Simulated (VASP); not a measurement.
# Y3PbC (Pm-3m) in VASP: further runs, part 2 of 2

VASP 6.6.1. The steps go on from the part before.

### Step 3. Single point, BLYP

The input, INCAR:

```
SYSTEM = Y3PbC
AGGAC = 1.0
AGGAX = 1.0
ALDAC = 0.0
ALDAX = 1.0
ALGO = Normal
EDIFF = 1E-6
ENCUT = 600
GGA = B5
GGA_COMPAT = .False.
ISIF = 2
ISMEAR = -1
LASPH = .True.
LCHARG = .False.
LREAL = .False.
LWAVE = .False.
NBANDS = 34
NELM = 120
PREC = Accurate
SIGMA = 0.1
```

The input, KPOINTS:

```
k-points
0
Gamma
  5 5 5
  0 0 0
```

The input, POSCAR:

```
Y3PbC
1.0
    4.9095349000      0.0000000000      0.0000000000
    0.0000000000      4.9095349000      0.0000000000
    0.0000000000      0.0000000000      4.9095349000
Y Pb C
3 1 1
Direct
    0.5000000000      0.0000000000      0.5000000000
    0.0000000000      0.5000000000      0.5000000000
    0.5000000000      0.5000000000      0.0000000000
    0.0000000000      0.0000000000      0.0000000000
    0.5000000000      0.5000000000      0.5000000000
```

Potentials or basis: VASP PAW PBE potentials, release 64 (Y_sv, Pb_d, C).

On the command line:

```sh
$ cat potpaw_PBE.64/Y_sv/POTCAR potpaw_PBE.64/Pb_d/POTCAR potpaw_PBE.64/C/POTCAR > POTCAR
$ mpirun -np 1 vasp_std > vasp.out
```

OUTCAR:

```text
SYSTEM = Y3PbC
   EDIFF = 1E-6
   ENCUT = 600
   GGA = B5
   ISIF = 2
   ISMEAR = -1
   LASPH = .True.
   LREAL = .False.
   NELM = 120
   PREC = Accurate

 ion  position               nearest neighbor table
   1  0.500  0.000  0.500-   5 2.45   5 2.45   4 3.47   2 3.47   3 3.47   4 3.47   2 3.47   3 3.47
                             3 3.47   3 3.47   2 3.47   4 3.47   4 3.47   2 3.47
   2  0.000  0.500  0.500-   5 2.45   5 2.45   4 3.47   1 3.47   3 3.47   4 3.47   1 3.47   4 3.47
                             4 3.47   1 3.47   3 3.47   3 3.47   3 3.47   1 3.47
   3  0.500  0.500  0.000-   5 2.45   5 2.45   4 3.47   1 3.47   1 3.47   2 3.47   2 3.47   1 3.47
                             4 3.47   1 3.47   2 3.47   4 3.47   2 3.47   4 3.47
   4  0.000  0.000  0.000-   1 3.47   2 3.47   3 3.47   1 3.47   2 3.47   2 3.47   3 3.47   2 3.47
                             1 3.47   3 3.47   1 3.47   3 3.47
   5  0.500  0.500  0.500-   1 2.45   2 2.45   3 2.45   3 2.45   1 2.45   2 2.45

  LATTYP: Found a simple cubic cell.
 ALAT       =     4.9095349000

  Lattice vectors:

 A1 = (   4.9095349000,   0.0000000000,   0.0000000000)
 A2 = (   0.0000000000,   4.9095349000,   0.0000000000)
 A3 = (   0.0000000000,   0.0000000000,   4.9095349000)

Analysis of symmetry for initial positions (statically):
=====================================================================
 Subroutine PRICEL returns:
 Original cell was already a primitive cell.

 Routine SETGRP: Setting up the symmetry group for a
 simple cubic supercell.

 Subroutine GETGRP returns: Found 48 space group operations
 (whereof 48 operations were pure point group operations)
 out of a pool of 48 trial point group operations.

The static configuration has the point symmetry O_h .

Analysis of symmetry for dynamics (positions and initial velocities):
=====================================================================
 Subroutine PRICEL returns:
 Original cell was already a primitive cell.

 Routine SETGRP: Setting up the symmetry group for a
 simple cubic supercell.

 Subroutine GETGRP returns: Found 48 space group operations
 (whereof 48 operations were pure point group operations)
 out of a pool of 48 trial point group operations.

The dynamic configuration has the point symmetry O_h .

 Subroutine INISYM returns: Found 48 space group operations
 (whereof 48 operations are pure point group operations),
 and found     1 'primitive' translations

----------------------------------------------------------------------------------------

                                     Primitive cell

  volume of cell :     118.3371

  direct lattice vectors                    reciprocal lattice vectors
     4.909534900  0.000000000  0.000000000     0.203685282  0.000000000  0.000000000
     0.000000000  4.909534900  0.000000000     0.000000000  0.203685282  0.000000000
     0.000000000  0.000000000  4.909534900     0.000000000  0.000000000  0.203685282

  length of vectors
     4.909534900  4.909534900  4.909534900     0.203685282  0.203685282  0.203685282

  position of ions in fractional coordinates (direct lattice)
     0.500000000  0.000000000  0.500000000
     0.000000000  0.500000000  0.500000000
     0.500000000  0.500000000  0.000000000
[... 38 lines left out ...]
            Coordinates               Weight
  0.000000  0.000000  0.000000      1.000000
  0.200000  0.000000  0.000000      6.000000
  0.400000  0.000000  0.000000      6.000000
  0.200000  0.200000  0.000000     12.000000
  0.400000  0.200000  0.000000     24.000000
  0.400000  0.400000  0.000000     12.000000
  0.200000  0.200000  0.200000      8.000000
  0.400000  0.200000  0.200000     24.000000
  0.400000  0.400000  0.200000     24.000000
  0.400000  0.400000  0.400000      8.000000
   k-points           NKPTS =     10   k-points in BZ     NKDIM =     10   number of bands    NBANDS=     34
   number of dos      NEDOS =    301   number of ions     NIONS =      5
   total plane-waves  NPLWV =  64000
   dimension x,y,z NGX =    40 NGY =   40 NGZ =   40
   dimension x,y,z NGXF=    80 NGYF=   80 NGZF=   80
   ions per type =               3   1   1
   NGX,Y,Z   is equivalent  to a cutoff of  13.54, 13.54, 13.54 a.u.
   NGXF,Y,Z  is equivalent  to a cutoff of  27.09, 27.09, 27.09 a.u.
 SYSTEM =  Y3PbC
   PREC   = accura    normal or accurate (medium, high low for compatibility)
   ISTART =      0    job   : 0-new  1-cont  2-samecut
   ICHARG =      2    charge: 1-file 2-atom 10-const
   ISPIN  =      1    spin polarized calculation?
   LNONCOLLINEAR =      F non collinear calculations
   LSORBIT =      F    spin-orbit coupling
   LASPH  =      T    aspherical Exc in radial PAW
   ENCUT  =  600.0 eV  44.10 Ry    6.64 a.u.   9.81  9.81  9.81*2*pi/ulx,y,z
   NELM   =    120;   NELMIN=  2; NELMDL= -5     # of ELM steps
   EDIFF  = 0.1E-05   stopping-criterion for ELM
   LREAL  =      F    real-space projection
   EDIFFG = 0.1E-04   stopping-criterion for IOM
   NSW    =      0    number of steps for IOM
   IBRION =     -1    ionic relax: 0-MD 1-quasi-New 2-CG
   NFREE  =      0    steps in history (QN), initial steepest desc. (CG)
   ISIF   =      2    stress and relaxation
   ISYM   =      2    0-nonsym 1-usesym 2-fastsym
   POTIM  = 0.5000    time-step for ionic-motion
   TEBEG  =    0.0;   TEEND  =   0.0 temperature during run
   PSTRESS=    0.0 pullay stress
   NELECT =      51.0000    total number of electrons
   NUPDOWN=      -1.0000    fix difference up-down
   EMIN   =  10.00;   EMAX   =-10.00  energy-range for DOS
   EFERMI =   0.00;   METHOD = LEGACY
   ISMEAR =    -1;   SIGMA  =   0.10  broadening in eV -4-tet -1-fermi 0-gaus
   EFERMI_NEDOS =   21; number of points for ismear=-14 and -15
   IALGO  =     38    algorithm
   IMIX   =      4    mixing-type and parameters
     AMIX     =   0.40;   BMIX     =  1.00
     AMIX_MAG =   1.60;   BMIX_MAG =  1.00
  volume/ion in A,a.u.               =      23.67       159.72
  Fermi-wavevector in a.u.,A,eV,Ry     =   1.236587  2.336810 20.805300  1.529146
  Thomas-Fermi vector in A             =   2.371189
   LORBIT       =      0    0 simple, 1 ext, 2 COOP (PROOUT), +10 PAW based schemes
   GGA     = B5    functional components
   LHFCALC =     F    Hartree Fock is set to
   AEXX    =    0.0000 exact exchange contribution
   IVDW    =     0    specifies the selected vdW correction
   LEPSILON=     F    determine dielectric tensor
   LRPA    =     F    only Hartree local field effects (RPA)
 non-spin polarized calculation
  energy-cutoff  :      600.00
  volume of cell :      118.34
 maximum number of plane-waves:      3975
 NGX is ok and might be reduce to    40
   NGX = 19   NGY = 19   NGZ = 19

 number of electron      50.9999992 magnetization

 Free energy of the ion-electron system (eV)
  ---------------------------------------------------
  ext. energy  EPLUGINS =         0.00000000
  ---------------------------------------------------
  free energy    TOTEN  =       -30.89433065 eV

  energy without entropy =      -30.81994218  energy(sigma->0) =      -30.85713642

 E-fermi :   5.8119     XC(G=0):  -9.7093

 val. band max:        5.8116453207   @ k =   0.4000   0.0000   0.0000
 cond. band min:       6.0151177004   @ k =   0.4000   0.2000   0.0000
 fundamental gap:      0.2034723797
 Fermi energy:         5.8118764003

 k-point     1 :       0.0000    0.0000    0.0000
  band No.  band energies     occupation
      1     -36.9870      2.00000
      2     -36.8850      2.00000
      3     -36.8850      2.00000
      4     -17.3278      2.00000
      5     -17.3278      2.00000
      6     -17.3278      2.00000
[... 359 lines left out ...]
     33       8.9550      0.00000
     34       8.9550      0.00000

------------------------ aborting loop because EDIFF is reached ----------------------------------------

  FORCE on cell =-STRESS in cart. coord.  units (eV):
  Direction    XX          YY          ZZ          XY          YZ          ZX
  --------------------------------------------------------------------------------------
  -------------------------------------------------------------------------------------
  Total        2.4789044      2.4789044      2.4789044     -0.0000000      0.0000000     -0.0000000
  in kB       33.5621137     33.5621137     33.5621137     -0.0000000      0.0000000     -0.0000000
  external PRESSURE =      33.5621137 kB  Pullay stress =       0.0000000 kB

 VOLUME and BASIS-vectors are now :
 -----------------------------------------------------------------------------
  energy-cutoff  :      600.00
  volume of cell :      118.34
      direct lattice vectors                 reciprocal lattice vectors
     4.909534900  0.000000000  0.000000000     0.203685282  0.000000000  0.000000000
     0.000000000  4.909534900  0.000000000     0.000000000  0.203685282  0.000000000
     0.000000000  0.000000000  4.909534900     0.000000000  0.000000000  0.203685282

 POSITION                                       TOTAL-FORCE (eV/Angst)
 -----------------------------------------------------------------------------------
      2.45477      0.00000      2.45477         0.000000      0.000000      0.000000
      0.00000      2.45477      2.45477         0.000000      0.000000      0.000000
      2.45477      2.45477      0.00000         0.000000      0.000000      0.000000
      0.00000      0.00000      0.00000         0.000000      0.000000      0.000000
      2.45477      2.45477      2.45477         0.000000      0.000000      0.000000
 -----------------------------------------------------------------------------------
    total drift:                               -0.000000     -0.000000     -0.000000

  FREE ENERGIE OF THE ION-ELECTRON SYSTEM (eV)
  ---------------------------------------------------
  free  energy   TOTEN  =       -30.8943306495 eV

  energy  without entropy=      -30.8199421849  energy(sigma->0) =      -30.85713642
```

OSZICAR:

```text
N       E                     dE             d eps       ncg     rms          rms(c)
DAV:   1     0.454547233351E+03    0.45455E+03   -0.26178E+04   680   0.170E+03
DAV:   2     0.966447085153E+01   -0.44488E+03   -0.42675E+03   714   0.446E+02
DAV:   3    -0.351078708783E+02   -0.44772E+02   -0.43713E+02  1082   0.117E+02
DAV:   4    -0.383376238670E+02   -0.32298E+01   -0.32045E+01  1000   0.262E+01
DAV:   5    -0.385363203016E+02   -0.19870E+00   -0.19854E+00  1064   0.642E+00    0.464E+01
DAV:   6    -0.309354071569E+02    0.76009E+01   -0.42482E+01   798   0.182E+01    0.399E+01
DAV:   7    -0.309111239146E+02    0.24283E-01   -0.49491E+00   904   0.822E+00    0.273E+01
DAV:   8    -0.309552943846E+02   -0.44170E-01   -0.11691E+00   846   0.522E+00    0.795E+00
DAV:   9    -0.308956151642E+02    0.59679E-01   -0.41931E-01   952   0.244E+00    0.152E+00
DAV:  10    -0.308942985680E+02    0.13166E-02   -0.20057E-02   800   0.636E-01    0.590E-01
DAV:  11    -0.308943835151E+02   -0.84947E-04   -0.16861E-03  1040   0.222E-01    0.320E-01
DAV:  12    -0.308943252888E+02    0.58226E-04   -0.11065E-03   846   0.144E-01    0.767E-02
DAV:  13    -0.308943309034E+02   -0.56146E-05   -0.10010E-04  1006   0.469E-02    0.550E-02
DAV:  14    -0.308943301944E+02    0.70892E-06   -0.17862E-05   860   0.186E-02    0.196E-02
DAV:  15    -0.308943306495E+02   -0.45505E-06   -0.26315E-06   604   0.960E-03
   1 F= -.30894331E+02 E0= -.30857136E+02  d E =-.743885E-01
```

Wall time 3.8 min (1 thread of Intel Xeon 8481C, shared host); peak memory 0.27 GiB.

What came out:

```yaml
Free_energy: -30.8943 eV
Pressure: 3.4 GPa
Band_gap_on_the_k_mesh: zero (an odd number of electrons rules out a gap without spin polarisation)
```

Levels at points of the mesh, in eV from the Fermi level:
| k point | band 24 | band 25 | band 26 | band 27 | band 28 | band 29 |
| --- | --- | --- | --- | --- | --- | --- |
| (0.00, 0.00, 0.00) | -1.11 | -0.61 | -0.61 | -0.61 | 0.46 | 0.46 |

Caveat: the cell stands under pressure; the PAW data sets were made with another functional, which shifts forces and pressure a little; spin-orbit coupling is left out, which moves the levels of the heavy elements.

The gap in the log of VASP goes by the Fermi energy; the results here count the filled bands.